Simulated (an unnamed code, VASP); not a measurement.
# Ca4IF8 in two plane-wave programs

One calculation is typed for both programs; each brings its own data sets and cutoff. How far apart do they land?

Method: plane waves, with VASP 6.6.1 beside it; single point at r2SCAN with rVV10, in the unnamed code.

## 1. The starting structure

The cell holds 26 atoms: 8 Ca, 16 F and 2 I. Cell: a = 7.725 Å, b = 5.463 Å, c = 25.665 Å, α = 90.0°, β = 90.0°, γ = 90.0°. It derives from CaF2. I2 (tilted) over a bridge site of the (1 1 0) slab of CaF2, cut from the database cell (so at first; earlier steps may have moved the atoms). Vacuum lies along c.

## 2. The unnamed code: single point, r2SCAN with rVV10

The unnamed code runs on its default PAW (the set named soft_2) files.

With cell and atoms fixed, the geometry can't cause a difference; cores, projectors, grids and the points listed under the comparison can.

File input.yaml:

```yaml
crystal:
  lattice:
    - [7.7251415845, 0.0, 0.0]
    - [0.0, 5.4625, 0.0]
    - [0.0, 0.0, 25.6649561883]
  atoms:
    - { symbol: Ca, position: [0.25, 0.5, 0.29027909] }
    - { symbol: Ca, position: [0.75, 0.5, 0.29027909] }
    - { symbol: Ca, position: [0.5, 0.0, 0.36552899] }
    - { symbol: Ca, position: [0.0, 0.0, 0.36552899] }
    - { symbol: Ca, position: [0.7503650675, 0.5014076944, 0.442485738] }
    - { symbol: Ca, position: [0.2504982758, 0.4942563428, 0.4434021387] }
    - { symbol: Ca, position: [0.0030276239, 0.9922717215, 0.5105035193] }
    - { symbol: Ca, position: [0.4957677037, 0.9910473468, 0.5111516725] }
    - { symbol: F, position: [0.5, 0.75, 0.29027909] }
    - { symbol: F, position: [0.0, 0.75, 0.29027909] }
    - { symbol: F, position: [0.5, 0.25, 0.29027909] }
    - { symbol: F, position: [0.0, 0.25, 0.29027909] }
    - { symbol: F, position: [0.75, 0.25, 0.36552899] }
    - { symbol: F, position: [0.25, 0.25, 0.36552899] }
    - { symbol: F, position: [0.75, 0.75, 0.36552899] }
    - { symbol: F, position: [0.25, 0.75, 0.36552899] }
    - { symbol: F, position: [0.0017267587, 0.7452386775, 0.439342653] }
    - { symbol: F, position: [0.4988791876, 0.7452510464, 0.4397629688] }
    - { symbol: F, position: [0.9971675546, 0.2480071738, 0.440887689] }
    - { symbol: F, position: [0.5038473454, 0.2471506352, 0.4412733794] }
    - { symbol: F, position: [0.2494422925, 0.2310644289, 0.5150038855] }
    - { symbol: F, position: [0.7533786406, 0.2451728235, 0.5184950723] }
    - { symbol: F, position: [0.2494080624, 0.7547007554, 0.5154239232] }
    - { symbol: F, position: [0.7510679554, 0.7639104069, 0.5138073204] }
    - { symbol: I, position: [0.5897592749, 0.0681861427, 0.7147557117] }
    - { symbol: I, position: [0.6869423976, 0.2049066518, 0.6178038073] }
hamiltonian:
  xc: r2scan
  pseudopotentials: { kind: paw }
  dispersion: rvv10
kpoints:
  mp_grid: { grid: [2, 3, 1] }
scf:
  occupations: { method: gaussian, width: 0.05 }
  n_extra_bands: 10
efield:
  axis: 3
  dipole_correction: true
  ramp_width: 0.04
output:
  forces: true
  eigenvalues: true
  write_density: true
  write_potential: true
  elf: true
  volumetric_format: npy
```

Started as:

```sh
$ dft run input.yaml --threads 8 --pin off --max-ram 18432MiB --backend cpu --events-out ev --progress --plain --runs-dir out
```

Numbers of over 12 decimals in the logs are rounded to 6 here.

The log of the run:

```text
scf.n_extra_bands = 10 over 113 filled bands (N_el = 226.0): the run solves 123 bands
Engine: dft, aarch64-unknown-linux-gnu
Pseudopotentials: kind: paw
Pseudopotential: Ca, paw, valence charge 10, recommended cutoff 500 eV (meta_gga), Ca.paw
Pseudopotential: F, paw, valence charge 7, recommended cutoff 500 eV (meta_gga), F.paw
Pseudopotential: I, paw, valence charge 17, recommended cutoff 500 eV (meta_gga), I.paw
Functional definition: r2SCAN+rVV10
  parameter k0 = 0.174
  parameter k1 = 0.065
  parameter a1 = 4.9479
  exchange = r2scan_x(k0 = k0, k1 = k1, a1 = a1)
  correlation = r2scan_c + rvv10(11.95, 0.0093)
Crystal: 26 atoms, lattice volume = 1083.025 Å³
Basis set: ecut = 500 eV, 27435 PW (Γ), exchange–correlation on 256×180×864 points (64 copies of the dense FFT grid, shifted against one another)
Bands: 123, of which v1, the nominal top of the filled ones, is band 113 counted from 1 (112 counted from 0)
Symmetry: 1 space group operations
Space group: P1 (ITA 1), of the structure as read, at distance tolerance 1.0e-4 Å
k-points: 4 of 6 (time reversal used)
Non-local potential: Ca, projectors of the file, l = 0: 3, l = 1: 2, l = 2: 2
Non-local potential: F, projectors of the file, l = 0: 2, l = 1: 2, l = 2: 1
Non-local potential: I, projectors of the file, l = 0: 2, l = 1: 2, l = 2: 2, l = 3: 2
PAW form: soft (Blöchl's): semilocal exchange-correlation on the pseudo side does not see the compensation charge
rVV10 density: all electrons in the spheres
PAW frozen core: Ca, regenerated for the run's functional (the file was generated under x = pbe(κ = 0.804, μ = 0.219515), c = pbe(β = 0.066725))
PAW frozen core: F, regenerated for the run's functional (the file was generated under x = pbe(κ = 0.804, μ = 0.219515), c = pbe(β = 0.066725))
PAW frozen core: I, regenerated for the run's functional (the file was generated under x = pbe(κ = 0.804, μ = 0.219515), c = pbe(β = 0.066725))
PAW one-centre angular grid: Ca, 302 points (default); XC on 160 Gauss nodes
PAW one-centre angular grid: F, 302 points (default); XC on 160 Gauss nodes
PAW one-centre angular grid: I, 590 points (default); XC on 160 Gauss nodes
Initial density: superposition of atomic densities (neutral atoms: chi_scale 0, normalization atom), corrected by the library's trained network
Initial wavefunctions: pseudopotential atomic-orbital guess
Functional: x = r2scan, c = r2scan + rvv10(b = 11.95, C = 0.0093); τ floored in thin density (d = 2e-4 eV/Å³)
SCF iter   1: F=—  HF=-42620.004331 eV  |F-HF|=—  |Δ(HF+E_count)|=         —  Δρ=5.78e-3  dr2=4.13e-1  dr2_τ=5.33e-1  ethr=1.77e-3  p=-0.332 e·Å  D=-5.54e-2 V/Å  ΔV_dip=1.42 eV  dr2_dipole=1.90e-3  V_vac-E_F(+/−)=5.06/3.64 eV  ⟨swp⟩=9.0  Hψ=2570  notcnv=0  defer=4
efield: sawtooth ramp at fractional position 0.9825 (placed from the atoms, in the widest stretch of the axis that holds none; the zero of the levels goes with the place), width 0.0400; the density the first Hamiltonian is built on has a dipole p = -0.332 e·Å; the dipole correction subtracts the counter field D = -5.54e-2 V/Å, which shifts the + side's vacuum level by +1.42 eV against the − side's; the planar-averaged density in the ramp window peaks in size at 9.4e-6 e/Å³
preconditioner: auto → Resta (q_TF=auto, 2.101 Å⁻¹)  ε∞=1.9  [insulator: Δε(μ)=2.467 eV  Ē_g=16.777 eV  σ=0.050 eV  W_gap=1.00  n_scr=170 (ndim 8)  ℏωp=15.6 eV  f_vac=0.606  D(μ)=0.00/eV (n_scr^D=0)  ε∞_Penn≈1.9  vacuum switching on, ρ_ref=2.0e-2 e/Å³]
SCF iter   2: F=—  HF=-42620.577904 eV  |F-HF|=—  |Δ(HF+E_count)|=   5.74e-1  Δρ=2.89e-3  dr2=3.42e-2  dr2_τ=9.72e-3  ethr=1.83e-4  p=-0.398 e·Å  D=-6.66e-2 V/Å  ΔV_dip=1.71 eV  dr2_dipole=4.18e-4  V_vac-E_F(+/−)=5.24/3.53 eV  ⟨swp⟩=4.0  Hψ=1032  notcnv=0  defer=22
SCF iter   3: F=—  HF=-42620.574557 eV  |F-HF|=—  |Δ(HF+E_count)|=   3.35e-3  Δρ=9.81e-4  dr2=7.08e-3  dr2_τ=8.29e-4  ethr=1.51e-5  p=-0.371 e·Å  D=-6.20e-2 V/Å  ΔV_dip=1.59 eV  dr2_dipole=8.61e-5  V_vac-E_F(+/−)=5.20/3.61 eV  ⟨swp⟩=2.0  Hψ=920  notcnv=0  defer=22
SCF iter   4: F=—  HF=-42620.575386 eV  |F-HF|=—  |Δ(HF+E_count)|=   8.29e-4  Δρ=2.71e-4  dr2=1.31e-3  dr2_τ=7.11e-5  ethr=3.13e-6  p=-0.391 e·Å  D=-6.54e-2 V/Å  ΔV_dip=1.68 eV  dr2_dipole=1.23e-4  V_vac-E_F(+/−)=5.23/3.55 eV  ⟨swp⟩=2.0  Hψ=940  notcnv=0  defer=22
SCF iter   5: F=—  HF=-42620.575365 eV  |F-HF|=—  |Δ(HF+E_count)|=   2.10e-5  Δρ=1.37e-4  dr2=1.77e-4  dr2_τ=1.82e-5  ethr=5.81e-7  p=-0.379 e·Å  D=-6.33e-2 V/Å  ΔV_dip=1.63 eV  dr2_dipole=1.46e-5  V_vac-E_F(+/−)=5.20/3.58 eV  ⟨swp⟩=3.0  Hψ=947  notcnv=0  defer=22
SCF iter   6: F=—  HF=-42620.575417 eV  |F-HF|=—  |Δ(HF+E_count)|=   5.16e-5  Δρ=3.80e-5  dr2=1.20e-5  dr2_τ=1.69e-6  ethr=7.83e-8  p=-0.382 e·Å  D=-6.39e-2 V/Å  ΔV_dip=1.64 eV  dr2_dipole=2.37e-7  V_vac-E_F(+/−)=5.20/3.57 eV  ⟨swp⟩=2.0  Hψ=958  notcnv=0  defer=22
SCF iter   7: F=—  HF=-42620.575442 eV  |F-HF|=—  |Δ(HF+E_count)|=   2.55e-5  Δρ=1.22e-5  dr2=9.89e-7  dr2_τ=1.94e-7  ethr=5.32e-9  p=-0.383 e·Å  D=-6.40e-2 V/Å  ΔV_dip=1.64 eV  dr2_dipole=1.54e-10  V_vac-E_F(+/−)=5.20/3.56 eV  ⟨swp⟩=2.0  Hψ=921  notcnv=0  defer=22
SCF iter   8: F=—  HF=-42620.575444 eV  |F-HF|=—  |Δ(HF+E_count)|=   2.22e-6  Δρ=4.64e-6  dr2=2.12e-7  dr2_τ=2.04e-8  ethr=4.37e-10  p=-0.383 e·Å  D=-6.40e-2 V/Å  ΔV_dip=1.64 eV  dr2_dipole=2.36e-9  V_vac-E_F(+/−)=5.20/3.56 eV  ⟨swp⟩=3.0  Hψ=925  notcnv=0  defer=22
SCF iter   9: F=-42620.575445 eV  HF=-42620.575445 eV  |F-HF|=1.71e-8  |Δ(HF+E_count)|=   1.27e-7  Δρ=1.17e-6  dr2=1.42e-8  dr2_τ=1.10e-9  ethr=4.42e-11  p=-0.383 e·Å  D=-6.40e-2 V/Å  ΔV_dip=1.64 eV  dr2_dipole=7.82e-11  V_vac-E_F(+/−)=5.20/3.56 eV  ⟨swp⟩=21.0  Hψ=5354  notcnv=0
SCF 1 converged in 9 iterations: F = -42620.575445 eV  dr2 = 1.42e-8
  greatest PAW one-centre occupation: 0.999 electrons in one spin orbital (limit 2), on the I atom at site 25 (counted from 0), in its partial waves of l = 2
WARN: The output density's exchange-correlation potential varies sharply where the density is thin. Do not read a vacuum level from v_tot or v_xc, or from such a field of the output density. On a cell that repeats whose density bears no net charge and no dipole along the vacuum's axis use v_es (v_loc + v_h of the components); under efield.dipole_correction with no amplitude use v_es + v_field, which holds any externa [...]
SCF converged after 9 iterations
Free energy (F): -42620.575445 eV
Harris-Foulkes:  -42620.575445 eV  (|F-HF|=1.71e-8)
Internal energy: -42620.575445 eV  (E = F + TS)
E sigma→0 (E₀):  -42620.575445 eV
Fermi energy:    -0.603348 eV
Dipole field:    D = -0.063972 V/Å  (p = -0.382882 e·Å, saw-weighted, corrected)
Work function:   Φ+ = 5.2030 eV   Φ− = 3.5611 eV
Levels:          The Fermi level and band energies are counted from a zero that moves with the ramp; work functions are not
--- Per-component energies (eV) ---
  E_band       = -3967.341208
  E_kinetic    = 5936.350008
  E_local      = -185065.168895  (includes V_loc(G=0)·N_el)
  E_nonlocal   = 1482.459609
  E_hartree    = 89801.076404
  E_xc         = -2598.768298
  E_vxc        = -3702.735612  (∫ρ·V_xc dr)
  E_paw        = -19832.042569  (= ΣΔE_a)
  E_vpaw       = -2449.047905  (= ΣTr[D̂ρ^β])
  E_aug_tail   = 0.010562  (compensation charges beyond the density's cutoff)
  E_vtau       = 250.936208  (kinetic-family band-sum trace: ∫τ·v_τ [+ j·A + Jᵃ·Aᵃ] dr)
  E_efield     = 0.012247  (sawtooth field / dipole correction)
  E_vefield    = -22.293299  (∫n·V_field dr)
  E_ewald      = 67657.616968
  E_core_change = -2.121481  (= ΣΔE_core)
  E_smearing   = -0.000000  (= −TS)
  E_closure    = -0.000000  (closes the sum)
  Σ components = -42620.575445   (vs F -42620.575445, Δ=0.00e0)
--- Forces (eV/Å), atoms counted from 1 ---
  atom   1  Ca    -0.00219937     0.02618398     1.46460585
  atom   2  Ca     0.00187332     0.00099675     1.44047538
  atom   3  Ca    -0.01170959    -0.03717223    -0.60253442
  atom   4  Ca     0.01774090    -0.03339705    -0.63991637
  atom   5  Ca    -0.00757634    -0.00016233     0.03699907
  atom   6  Ca    -0.00220618     0.03699503     0.02376457
  atom   7  Ca     0.02730898    -0.00125551    -0.08812139
  atom   8  Ca    -0.03169850    -0.01681682    -0.10618160
  atom   9  F      0.00960483    -0.60776222    -0.30036219
  atom  10  F     -0.00938770    -0.60894806    -0.30232891
  atom  11  F     -0.00004203     0.60741290    -0.29303122
  atom  12  F      0.00029131     0.60893249    -0.29546029
  atom  13  F     -0.00260691     0.16030030    -0.03793004
  atom  14  F      0.01380867     0.13628026     0.04476286
  atom  15  F     -0.00494669    -0.14269350    -0.02171687
  atom  16  F      0.01386591    -0.15431164    -0.05018077
  atom  17  F      0.00220926     0.01150199     0.04636006
  atom  18  F     -0.00995778    -0.01427845     0.00440038
  atom  19  F     -0.00414186    -0.03054281    -0.01936926
  atom  20  F     -0.00396348    -0.01270303    -0.01294992
  atom  21  F     -0.01615496    -0.03711887    -0.07027071
  atom  22  F      0.02750039    -0.01593672    -0.06516526
  atom  23  F     -0.01323602     0.02090174    -0.04531849
  atom  24  F     -0.00560623     0.04940130    -0.07511435
  atom  25  I      0.01797811     0.02362481    -0.01078346
  atom  26  I     -0.00675171     0.03058145    -0.02460708
  max |Σ_I F_I| component: 2.56e-5 eV/Å
--- Band table (eV) ---
  k-point 0: bands = [... 109 lower, -3.3556, -3.3276, -1.9947, -1.8337, 0.6263, 2.4813, 3.3308, 3.9054, ... 6 higher]
  k-point 1: bands = [... 109 lower, -3.6108, -3.5393, -1.9857, -1.9086, 0.6405, 2.9785, 3.9669, 4.3750, ... 6 higher]
  k-point 2: bands = [... 109 lower, -3.3637, -3.3581, -1.9953, -1.8337, 0.6323, 3.0778, 3.0793, 4.0860, ... 6 higher]
  k-point 3: bands = [... 109 lower, -3.6154, -3.5413, -1.9870, -1.9085, 0.6423, 3.5220, 3.5241, 4.2718, ... 6 higher]
```

Run time: 1.7 min. Hardware: 8 threads of Arm Neoverse N1, shared host; peak memory 4.9 GiB; 13 min of CPU time.

(Continued in part 2 of 2.)

[Lines on the potential files, build, host, timing and source positions are cut from VASP's logs without a mark.]

[Logs are printed without paths, hosts, clocks, repeated set-up lines and the standing remarks that a program may print on its own settings, such as how far it seeks lower states.]

[Hosts, paths, dates, database ids (printed as entryN), source tags and the programs' standing remarks are cut or masked in the printed files.]
